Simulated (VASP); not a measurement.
# Si (P6/mmm) in VASP: further runs

The runs below take Si through single point, with r2SCAN.

All numbers are computed with VASP 6.6.1; they aren't measurements. Logs are shortened: lines on timing, memory, paths and dates and some standing lists are left out, and cuts for length are marked.

### Step 1. The cell of the first run

The structure is hexagonal, space group P6/mmm (No. 191). The conventional cell has a = 2.578 Å, b = 2.578 Å, c = 2.548 Å, α = 90.00°, β = 90.00°, γ = 120.00°. Si (site symmetry 6/mmm) has 8 Si at 2.55 to 2.58 Å within 3.4 Å.

This isn't the form of Si at room conditions, which is diamond.

### Step 2. Single point, r2SCAN

Contents of POSCAR:

```
Si
1.0
    2.5782686029      0.0000000000      0.0000000000
   -1.2891343015      2.2328461079      0.0000000000
    0.0000000000      0.0000000000      2.5478958992
Si
1
Direct
    0.0000000000      0.0000000000      0.0000000000
```

Contents of INCAR.step1:

```
ALGO     = Normal         # electronic algorithm
EDIFF    = 1E-4           # SCF threshold, eV
ENCUT    = 520            # plane-wave cutoff, eV
GGA      = PE             # functional
ISMEAR   = 0              # smearing method
LASPH    = T              # aspherical terms in the spheres
LCHARG   = F              # write CHGCAR
LREAL    = F              # projectors in reciprocal space
LWAVE    = T              # write WAVECAR
NBANDS   = 8              # bands
NELM     = 80             # most SCF steps
PREC     = Accurate       # precision mode
SIGMA    = 0.15           # smearing width, eV
```

Contents of INCAR.step2:

```
ALGO     = Normal         # electronic algorithm
EDIFF    = 1E-7           # SCF threshold, eV
ENCUT    = 520            # plane-wave cutoff, eV
ISIF     = 2              # what is computed and relaxed
ISMEAR   = 0              # smearing method
ISTART   = 1            
LASPH    = T              # aspherical terms in the spheres
LCHARG   = F              # write CHGCAR
LMIXTAU  = T            
LREAL    = F              # projectors in reciprocal space
LWAVE    = F              # write WAVECAR
METAGGA  = R2SCAN         # meta-GGA
NBANDS   = 8              # bands
NELM     = 80             # most SCF steps
PREC     = Accurate       # precision mode
SIGMA    = 0.15           # smearing width, eV
```

Contents of KPOINTS:

```
k-points
0
Gamma
  24 24 22
```

Potentials or basis: VASP PAW PBE potentials, release 64 (Si).

Launch:

```
$ cat potpaw_PBE.64/Si/POTCAR > POTCAR
$ cp INCAR.step1 INCAR
$ mpirun -np 1 vasp_std > vasp.out
$ cp INCAR.step2 INCAR
$ mpirun -np 1 vasp_std > vasp.out
```

OUTCAR:

```text
EDIFF = 1E-7
   ENCUT = 520
   ISIF = 2
   ISMEAR = 0
   ISTART = 1
   LASPH = T
   LREAL = F
   METAGGA = R2SCAN
   NELM = 80
   PREC = Accurate

 ion  position               nearest neighbor table
   1  0.000  0.000  0.000-

  LATTYP: Found a hexagonal cell.
 ALAT       =     2.5782686029
 C/A-ratio  =     0.9882197287

  Lattice vectors:

 A1 = (   2.5782686029,   0.0000000000,   0.0000000000)
 A2 = (  -1.2891343015,   2.2328461079,   0.0000000000)
 A3 = (   0.0000000000,   0.0000000000,   2.5478958992)

Analysis of symmetry for initial positions (statically):
=====================================================================
 Subroutine PRICEL returns:
 Original cell was already a primitive cell.

 Routine SETGRP: Setting up the symmetry group for a
 hexagonal supercell.

 Subroutine GETGRP returns: Found 24 space group operations
 (whereof 24 operations were pure point group operations)
 out of a pool of 24 trial point group operations.

The static configuration has the point symmetry D_6h.

Analysis of symmetry for dynamics (positions and initial velocities):
=====================================================================
 Subroutine PRICEL returns:
 Original cell was already a primitive cell.

 Routine SETGRP: Setting up the symmetry group for a
 hexagonal supercell.

 Subroutine GETGRP returns: Found 24 space group operations
 (whereof 24 operations were pure point group operations)
 out of a pool of 24 trial point group operations.

The dynamic configuration has the point symmetry D_6h.

 Subroutine INISYM returns: Found 24 space group operations
 (whereof 24 operations are pure point group operations),
 and found     1 'primitive' translations

----------------------------------------------------------------------------------------

                                     Primitive cell

  volume of cell :      14.6679

  direct lattice vectors                    reciprocal lattice vectors
     2.578268603  0.000000000  0.000000000     0.387857184  0.223929450  0.000000000
    -1.289134302  2.232846108  0.000000000     0.000000000  0.447858899  0.000000000
     0.000000000  0.000000000  2.547895899     0.000000000  0.000000000  0.392480713

  length of vectors
     2.578268603  2.578268603  2.547895899     0.447858899  0.447858899  0.392480713

  position of ions in fractional coordinates (direct lattice)
     0.000000000  0.000000000  0.000000000

[... 71 lines left out ...]
   LSORBIT =      F    spin-orbit coupling
   LASPH  =      T    aspherical Exc in radial PAW
   ENCUT  =  520.0 eV  38.22 Ry    6.18 a.u.   4.79  4.79  4.74*2*pi/ulx,y,z
   NELM   =     80;   NELMIN=  2; NELMDL=  0     # of ELM steps
   EDIFF  = 0.1E-06   stopping-criterion for ELM
   LREAL  =      F    real-space projection
   EDIFFG = 0.1E-05   stopping-criterion for IOM
   NSW    =      0    number of steps for IOM
   IBRION =     -1    ionic relax: 0-MD 1-quasi-New 2-CG
   NFREE  =      0    steps in history (QN), initial steepest desc. (CG)
   ISIF   =      2    stress and relaxation
   ISYM   =      2    0-nonsym 1-usesym 2-fastsym
   POTIM  = 0.5000    time-step for ionic-motion
   TEBEG  =    0.0;   TEEND  =   0.0 temperature during run
   PSTRESS=    0.0 pullay stress
   NELECT =       4.0000    total number of electrons
   NUPDOWN=      -1.0000    fix difference up-down
   EMIN   =  10.00;   EMAX   =-10.00  energy-range for DOS
   EFERMI =   0.00;   METHOD = LEGACY
   ISMEAR =     0;   SIGMA  =   0.15  broadening in eV -4-tet -1-fermi 0-gaus
   EFERMI_NEDOS =   21; number of points for ismear=-14 and -15
   IALGO  =     38    algorithm
   IMIX   =      4    mixing-type and parameters
     AMIX     =   0.40;   BMIX     =  1.00
     AMIX_MAG =   1.60;   BMIX_MAG =  1.00
  volume/ion in A,a.u.               =      14.67        98.98
  Fermi-wavevector in a.u.,A,eV,Ry     =   1.061627  2.006184 15.334472  1.127052
  Thomas-Fermi vector in A             =   2.197050
   LORBIT       =      0    0 simple, 1 ext, 2 COOP (PROOUT), +10 PAW based schemes
   METAGGA = R2SCAN    functional components
   LHFCALC =     F    Hartree Fock is set to
   AEXX    =    0.0000 exact exchange contribution
   IVDW    =     0    specifies the selected vdW correction
   LEPSILON=     F    determine dielectric tensor
   LRPA    =     F    only Hartree local field effects (RPA)
 non-spin polarized calculation
 Gauss-broadening in eV      SIGMA  =   0.15
  energy-cutoff  :      520.00
  volume of cell :       14.67
 maximum number of plane-waves:       405
 NGX is ok and might be reduce to    20
   NGX =  9   NGY =  9   NGZ =  9

 number of electron       4.0000000 magnetization

 Free energy of the ion-electron system (eV)
  ---------------------------------------------------
  ext. energy  EPLUGINS =         0.00000000
  ---------------------------------------------------
  free energy    TOTEN  =        -8.30835385 eV

  energy without entropy =       -8.30453253  energy(sigma->0) =       -8.30644319

 E-fermi :   9.7031     XC(G=0): -11.6609

 val. band max:        9.6906510137   @ k =   0.2917   0.2917   0.5000
 cond. band min:       9.7087511993   @ k =   0.5000   0.0000   0.4091
 fundamental gap:      0.0181001856
 Fermi energy:         9.7031087531

 k-point     1 :       0.0000    0.0000    0.0000
  band No.  band energies     occupation
      1      -5.2470      2.00000
      2      16.5796      0.00000
      3      17.0283      0.00000
      4      21.7903      0.00000
      5      21.7903      0.00000
      6      23.2607      0.00000
      7      23.2607      0.00000
      8      29.0889      0.00000
[... 243 lines left out ...]
 k-point    24 :       0.4583    0.0417    0.0000
  band No.  band energies     occupation
      1       1.6968      2.00000
      2       3.0037      2.00000
      3      14.7082      0.00000
      4      18.1475      0.00000
      5      22.1290      0.00000
      6      24.5184      0.00000
      7      27.5938      0.00000
      8      29.1006      0.00000

 [... further k-points ...]
[... 5 lines left out ...]
  --------------------------------------------------------------------------------------
  -------------------------------------------------------------------------------------
  Total        0.5661885      0.5661885     -0.6062832     -0.0000000      0.0000000      0.0000000
  in kB       61.8447762     61.8447762    -66.2243210     -0.0000000      0.0000000      0.0000000
  external PRESSURE =      19.1550771 kB  Pullay stress =       0.0000000 kB

 VOLUME and BASIS-vectors are now :
 -----------------------------------------------------------------------------
  energy-cutoff  :      520.00
  volume of cell :       14.67
      direct lattice vectors                 reciprocal lattice vectors
     2.578268603  0.000000000  0.000000000     0.387857184  0.223929450  0.000000000
    -1.289134302  2.232846108  0.000000000     0.000000000  0.447858899  0.000000000
     0.000000000  0.000000000  2.547895899     0.000000000  0.000000000  0.392480713

 POSITION                                       TOTAL-FORCE (eV/Angst)
 -----------------------------------------------------------------------------------
      0.00000      0.00000      0.00000         0.000000      0.000000      0.000000
 -----------------------------------------------------------------------------------
    total drift:                                0.000000      0.000000      0.000000

  FREE ENERGIE OF THE ION-ELECTRON SYSTEM (eV)
  ---------------------------------------------------
  free  energy   TOTEN  =        -8.3083538489 eV

  energy  without entropy=       -8.3045325348  energy(sigma->0) =       -8.30644319
```

OUTCAR.step1:

```text
EDIFF = 1E-4
   ENCUT = 520
   GGA = PE
   ISMEAR = 0
   LASPH = T
[... 481 lines left out ...]

 POSITION                                       TOTAL-FORCE (eV/Angst)
 -----------------------------------------------------------------------------------
      0.00000      0.00000      0.00000        -0.000000      0.000000      0.000000
 -----------------------------------------------------------------------------------
    total drift:                               -0.000000      0.000000      0.000000

  FREE ENERGIE OF THE ION-ELECTRON SYSTEM (eV)
  ---------------------------------------------------
  free  energy   TOTEN  =        -5.0945587482 eV

  energy  without entropy=       -5.0903780554  energy(sigma->0) =       -5.09246840
```

OSZICAR.step1:

```text
N       E                     dE             d eps       ncg     rms          rms(c)
DAV:   1    -0.240003511470E+01   -0.24000E+01   -0.18045E+03 12600   0.378E+02
DAV:   2    -0.508349372456E+01   -0.26835E+01   -0.25715E+01 16952   0.308E+01
DAV:   3    -0.510045880834E+01   -0.16965E-01   -0.16946E-01 13488   0.256E+00
DAV:   4    -0.510047780850E+01   -0.19000E-04   -0.18999E-04 19128   0.918E-02
DAV:   5    -0.510047781575E+01   -0.72496E-08   -0.70934E-08 13504   0.955E-04    0.300E+00
DAV:   6    -0.509703345435E+01    0.34444E-02   -0.13303E-03 14024   0.188E-01    0.171E+00
DAV:   7    -0.509455057660E+01    0.24829E-02   -0.31640E-03 13624   0.295E-01    0.162E-01
DAV:   8    -0.509455874823E+01   -0.81716E-05   -0.24485E-05 11992   0.423E-02
   1 F= -.50945587E+01 E0= -.50924684E+01  d E =-.418069E-02
```

It took 2.6 min on 1 thread of Intel Xeon Platinum 8488C (Sapphire Rapids), shared host; peak memory 0.17 GiB.

What came out:

```
Free energy            : -8.3084 eV
Pressure               : 1.9 GPa
Band gap on the k mesh : zero (bands 2 and 3 overlap by 11.76 eV)
```

Caveat: the PAW data sets were made with another functional, which shifts forces and pressure a little.

(Part 1 of 2 ends here.)
